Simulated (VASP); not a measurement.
# Li7Hg8 (a cell with a defect) in VASP: a series of runs, part 2 of 2

VASP 6.6.1. The steps go on from the part before.

### Step 3. Single point, PBE

The input, INCAR:

```
SYSTEM = Li7Hg8
PREC     = Accurate       ! precision mode
ENCUT    = 520            ! plane-wave cutoff, eV
EDIFF    = 1E-6           ! SCF threshold, eV
ISMEAR   = -1             ! smearing method
SIGMA    = 0.1            ! smearing width, eV
LREAL    = Auto         
LASPH    = .True.         ! aspherical terms in the spheres
NELM     = 100            ! most SCF steps
ALGO     = Fast           ! electronic algorithm
ISIF     = 2              ! what is computed and relaxed
LWAVE    = .False.        ! write WAVECAR
LCHARG   = .False.        ! write CHGCAR
GGA      = PE             ! functional
NBANDS   = 72             ! bands
```

The input, KPOINTS:

```
Automatic mesh
0
Gamma
  2 2 2
  0 0 0
```

The input, POSCAR:

```
Li7Hg8
1.0
    6.5326280000      0.0000000000      0.0000000000
    0.0000000000      6.5326280000      0.0000000000
    0.0000000000      0.0000000000      6.5326280000
Li Hg
7 8
Direct
   -0.0008305999      0.0009279573      0.0005011766
   -0.0009389789      0.0320593795      0.5003895829
   -0.0007863604      0.4984689163      0.0004136161
   -0.0009337743      0.4632172535      0.5004733164
    0.4990403556     -0.1141927873      0.0004479055
    0.4991658793      0.0009102003      0.5004099422
    0.4991591439      0.4984927965      0.5005373029
    0.2667800769      0.2515757824      0.2328038578
    0.2667607891      0.2515110305      0.7680816970
    0.2357865778      0.7426619119      0.2638137362
    0.2357708108      0.7427251330      0.7370802378
    0.7314178918      0.2515918555      0.2327499744
    0.7314376389      0.2515320021      0.7681364988
    0.7624193510      0.7426542580      0.2637171442
    0.7624540996      0.7427239084      0.7371583075
```

Potentials or basis: VASP PAW PBE potentials, release 64 (Li_sv, Hg).

The run is started by

```bash
$ cat potpaw_PBE.64/Li_sv/POTCAR potpaw_PBE.64/Hg/POTCAR > POTCAR
$ mpirun -np 1 vasp_std > vasp.out
```

OUTCAR:

```text
SYSTEM = Li7Hg8
   PREC = Accurate
   ENCUT = 520
   EDIFF = 1E-6
   ISMEAR = -1
   LREAL = Auto
   LASPH = .True.
   NELM = 100
   ISIF = 2
   GGA = PE

 ion  position               nearest neighbor table
   1  0.999  0.001  0.001-   8 2.84   9 2.84  12 2.84  13 2.84  10 2.86  14 2.86  11 2.86  15 2.86

   2  0.999  0.032  0.500-  12 2.86   8 2.86  13 2.86   9 2.86  15 2.89  10 2.89  11 2.89  14 2.89

   3  0.999  0.498  0.000-  11 2.81  10 2.81  15 2.81  14 2.81   9 2.82   8 2.82  13 2.82  12 2.82
[... 11 lines left out ...]
   9  0.267  0.252  0.768-   3 2.82   7 2.82   4 2.83   1 2.84   6 2.84   2 2.86  13 3.04   8 3.04
                             5 3.21  11 3.22  11 3.34   8 3.50  13 3.50
  10  0.236  0.743  0.264-   5 2.61   3 2.81   7 2.81   4 2.85   1 2.86   6 2.86   2 2.89  11 3.09
                            14 3.09   8 3.22   8 3.34  14 3.44  11 3.44
  11  0.236  0.743  0.737-   5 2.61   3 2.81   7 2.81   4 2.85   1 2.86   6 2.86   2 2.89  10 3.09
                            15 3.09   9 3.22   9 3.34  15 3.44  10 3.44
[... 796 lines left out ...]

  FORCE on cell =-STRESS in cart. coord.  units (eV):
  Direction    XX          YY          ZZ          XY          YZ          ZX
  --------------------------------------------------------------------------------------
  -------------------------------------------------------------------------------------
  Total        6.4664251      4.6494911      6.4680457      0.0008131     -0.0000984      0.0004061
  in kB       37.1630244     26.7209698     37.1723380      0.0046729     -0.0005655      0.0023337
  external PRESSURE =      33.6854441 kB  Pullay stress =       0.0000000 kB

 VOLUME and BASIS-vectors are now :
 -----------------------------------------------------------------------------
  energy-cutoff  :      520.00
  volume of cell :      278.78
      direct lattice vectors                 reciprocal lattice vectors
     6.532628000  0.000000000  0.000000000     0.153077751  0.000000000  0.000000000
     0.000000000  6.532628000  0.000000000     0.000000000  0.153077751  0.000000000
     0.000000000  0.000000000  6.532628000     0.000000000  0.000000000  0.153077751

 POSITION                                       TOTAL-FORCE (eV/Angst)
 -----------------------------------------------------------------------------------
      6.52720      0.00606      0.00327         0.001156     -0.034377      0.000359
      6.52649      0.20943      3.26886        -0.000394     -0.067619      0.000581
      6.52749      3.25631      0.00270        -0.000254     -0.029834     -0.000198
      6.52653      3.02603      3.26941         0.000816     -0.019512     -0.000853
      3.26005      5.78665      0.00293        -0.000127      0.558442      0.000791
      3.26086      0.00595      3.26899         0.001377     -0.034370      0.000055
      3.26082      3.25647      3.26982        -0.000246     -0.029485     -0.000878
      1.74278      1.64345      1.52082        -0.008406     -0.027748      0.009034
      1.74265      1.64303      5.01759        -0.008312     -0.027546     -0.008432
      1.54031      4.85153      1.72340         0.036345     -0.057802     -0.037380
      1.54020      4.85195      4.81507         0.036623     -0.058306      0.036852
      4.77808      1.64356      1.52047         0.007799     -0.028182      0.007269
      4.77821      1.64316      5.01795         0.007459     -0.028219     -0.007481
      4.98060      4.85148      1.72277        -0.036959     -0.057489     -0.036580
      4.98083      4.85194      4.81558        -0.036877     -0.057953      0.036860
 -----------------------------------------------------------------------------------
    total drift:                                0.003306     -0.002699     -0.001153

  FREE ENERGIE OF THE ION-ELECTRON SYSTEM (eV)
  ---------------------------------------------------
  free  energy   TOTEN  =       -20.5612379308 eV

  energy  without entropy=      -20.3894579097  energy(sigma->0) =      -20.47534792
```

Run time: 4.4 min. Hardware: 1 thread of Intel Xeon Platinum 8488C (Sapphire Rapids), shared host; peak memory 0.4 GiB.

What came out:

```
Free energy            : -20.5612 eV
Largest force          : 0.558 eV/Å
Band gap on the k mesh : none (metal or under the smearing width)
```

Forces on the atoms (eV/Å):
```
Li   0.001 -0.034  0.000
Li   0.000 -0.068  0.001
Li   0.000 -0.030  0.000
Li   0.001 -0.020 -0.001
Li   0.000  0.558  0.001
Li   0.001 -0.034  0.000
Li   0.000 -0.029 -0.001
Hg  -0.008 -0.028  0.009
Hg  -0.008 -0.028 -0.008
Hg   0.036 -0.058 -0.037
Hg   0.037 -0.058  0.037
Hg   0.008 -0.028  0.007
Hg   0.007 -0.028 -0.007
Hg  -0.037 -0.057 -0.037
Hg  -0.037 -0.058  0.037
```

Caveat: the k mesh is coarse (spacing up to 0.48 Å⁻¹), so the values aren't converged; the cutoff is under 1.25 times the usual one of these potentials, so pressure, stress and relaxed cells hold a basis-set (Pulay) error. The run has no spin-orbit coupling, so splittings on Hg are missing.

### Step 4. Single point, PBE

The input, INCAR:

```
  PREC = Accurate
  ENCUT = 520
  EDIFF = 1E-7
  ISMEAR = -1
  SIGMA = 0.1
  LREAL = Auto
  LASPH = True
  NELM = 100
  ALGO = Fast
  ISIF = 2
  LWAVE = False
  LCHARG = False
  GGA = PE
  NBANDS = 72
```

The input, KPOINTS:

```
regular mesh
0
Gamma
  2 2 2
```

The input, POSCAR:

```
Li7Hg8
1.0
    6.5326280000      0.0000000000      0.0000000000
    0.0000000000      6.5326280000      0.0000000000
    0.0000000000      0.0000000000      6.5326280000
Li Hg
7 8
Direct
   -0.0007771757      0.0007415086      0.0004110138
   -0.0009008626      0.0395505454      0.5002952870
   -0.0007923304      0.4970990235      0.0003288110
   -0.0009033118      0.4583089685      0.5003712135
    0.4990836766     -0.2510915974      0.0003225348
    0.4991756763      0.0007317116      0.5003251371
    0.4991897595      0.4971138721      0.5004439255
    0.2682410509      0.2489606021      0.2312727741
    0.2682141092      0.2489048818      0.7694146980
    0.2288660857      0.7488826855      0.2706725379
    0.2288524618      0.7489445289      0.7300492237
    0.7300198328      0.2489515705      0.2312283816
    0.7300377429      0.2489027387      0.7694699591
    0.7693767348      0.7488878901      0.2705702820
    0.7694359758      0.7489543259      0.7301070871
```

The run is started by

```bash
$ cat potpaw_PBE.64/Li_sv/POTCAR potpaw_PBE.64/Hg/POTCAR > POTCAR
$ mpirun -np 1 vasp_std > vasp.out
```

It took 6.8 min on 1 thread of Intel Xeon Platinum 8488C (Sapphire Rapids), shared host; peak memory 0.41 GiB.

It converged, with:

```
Free energy            : -20.1864 eV
Largest force          : 0.032 eV/Å
Band gap on the k mesh : none (metal or under the smearing width)
```

Forces in eV/Å, atoms in the order of the input:
```
Li   0.001 -0.001  0.000
Li   0.002  0.032  0.000
Li   0.000  0.001 -0.001
Li   0.001 -0.031  0.000
Li  -0.002  0.001  0.001
Li   0.002 -0.001  0.000
Li   0.000  0.002 -0.001
Hg  -0.007 -0.001  0.007
Hg  -0.006 -0.001 -0.005
Hg   0.014  0.000 -0.015
Hg   0.014  0.000  0.015
Hg   0.005  0.000  0.005
Hg   0.005 -0.001 -0.006
Hg  -0.014  0.000 -0.014
Hg  -0.016 -0.001  0.015
```

Levels at points of the mesh, in eV from the Fermi level:
| k point | band 56 | band 57 | band 58 | band 59 | band 60 | band 61 |
| --- | --- | --- | --- | --- | --- | --- |
| (0.00, 0.00, 0.00) | -1.44 | -1.24 | -0.71 | -0.36 | -0.36 | -0.22 |
| (0.50, 0.00, 0.00) | -1.19 | -1.13 | -0.71 | -0.69 | 0.62 | 0.84 |
| (0.00, 0.50, 0.00) | -1.14 | -1.00 | -0.66 | -0.47 | 0.63 | 0.63 |
| (0.00, 0.00, 0.50) | -1.19 | -1.13 | -0.71 | -0.69 | 0.62 | 0.84 |
| (0.50, 0.50, 0.00) | -0.86 | -0.43 | -0.01 | 0.01 | 1.75 | 1.94 |
| (0.00, 0.50, 0.50) | -0.86 | -0.43 | -0.01 | 0.01 | 1.75 | 1.94 |
| (0.50, 0.00, 0.50) | -0.41 | -0.33 | 0.00 | 0.00 | 1.79 | 2.03 |
| (0.50, 0.50, 0.50) | 2.49 | 2.71 | 2.76 | 2.93 | 2.93 | 2.99 |

Caveat: the k mesh is coarse (spacing up to 0.48 Å⁻¹), so the values aren't converged; the cutoff is under 1.25 times the usual one of these potentials, so pressure, stress and relaxed cells hold a basis-set (Pulay) error.

### Step 5. Single point, PBE

The input, INCAR:

```
SYSTEM = Li7Hg8
PREC = Accurate ; ENCUT = 520
EDIFF = 1E-6 ; ISMEAR = -1
SIGMA = 0.1 ; LREAL = Auto
LASPH = .True. ; NELM = 100
ALGO = Fast ; ISIF = 2
LWAVE = .False. ; LCHARG = .False.
GGA = PE ; NBANDS = 72
```

The input, KPOINTS:

```
regular mesh
0
Gamma
  2 2 2
  0 0 0
```

The input, POSCAR:

```
Li7Hg8
1.0
    6.5326280000      0.0000000000      0.0000000000
    0.0000000000      6.5326280000      0.0000000000
    0.0000000000      0.0000000000      6.5326280000
Li Hg
7 8
Direct
   -0.0007324770     -0.0006138418      0.0003190140
   -0.0008619808      0.0346156248      0.5001999195
   -0.0007932489      0.4969260457      0.0002579360
   -0.0008857079      0.4658237083      0.5002639060
    0.4991243953     -0.3881041443      0.0001991542
    0.4991952703     -0.0006384873      0.5002697230
    0.4992243550      0.4969497727      0.5003332503
    0.2668393180      0.2463313386      0.2326080714
    0.2668076309      0.2462976615      0.7678817774
    0.2358690867      0.7551319316      0.2636029482
    0.2358279088      0.7551815288      0.7369187408
    0.7314733060      0.2462998046      0.2325626073
    0.7315037685      0.2462687298      0.7679296908
    0.7624432311      0.7551547402      0.2635212046
    0.7625014007      0.7552025004      0.7369839519
```

The run is started by

```bash
$ cat potpaw_PBE.64/Li_sv/POTCAR potpaw_PBE.64/Hg/POTCAR > POTCAR
$ mpirun -np 1 vasp_std > vasp.out
```

Run time: 4.4 min. Hardware: 1 thread of Intel Xeon Platinum 8488C (Sapphire Rapids), shared host; peak memory 0.4 GiB.

The run converged. Its results:

- Free energy: -20.5618 eV
- Largest force: 0.560 eV/Å
- Band gap on the k mesh: none (metal or under the smearing width)

Forces in eV/Å, atoms in the order of the input:
```
Li   0.001  0.031 -0.001
Li  -0.001  0.015  0.001
Li   0.000  0.037 -0.001
Li  -0.001  0.067  0.000
Li   0.000 -0.560  0.001
Li   0.002  0.032 -0.001
Li   0.000  0.037 -0.001
Hg  -0.007  0.028  0.006
Hg  -0.007  0.028 -0.005
Hg   0.036  0.057 -0.036
Hg   0.037  0.058  0.037
Hg   0.007  0.027  0.009
Hg   0.007  0.027 -0.008
Hg  -0.037  0.058 -0.036
Hg  -0.038  0.058  0.036
```

Levels at points of the mesh, in eV from the Fermi level:
| k point | band 57 | band 58 | band 59 | band 60 | band 61 | band 62 |
| --- | --- | --- | --- | --- | --- | --- |
| (0.00, 0.00, 0.00) | -1.16 | -0.64 | -0.48 | -0.48 | -0.09 | -0.09 |
| (0.50, 0.00, 0.00) | -0.97 | -0.57 | -0.56 | 0.79 | 0.89 | 1.16 |
| (0.00, 0.50, 0.00) | -0.98 | -0.55 | -0.45 | 0.80 | 0.80 | 0.96 |
| (0.00, 0.00, 0.50) | -0.97 | -0.57 | -0.56 | 0.79 | 0.89 | 1.16 |
| (0.50, 0.50, 0.00) | -0.41 | 0.01 | 0.02 | 1.95 | 1.96 | 2.27 |
| (0.00, 0.50, 0.50) | -0.41 | 0.01 | 0.02 | 1.95 | 1.96 | 2.27 |
| (0.50, 0.00, 0.50) | -0.28 | -0.06 | -0.06 | 1.98 | 2.00 | 2.44 |
| (0.50, 0.50, 0.50) | 2.82 | 2.91 | 2.99 | 2.99 | 3.27 | 3.27 |

Caveat: the k mesh is coarse (spacing up to 0.48 Å⁻¹), so the values aren't converged; the cutoff is under 1.25 times the usual one of these potentials, so pressure, stress and relaxed cells hold a basis-set (Pulay) error.
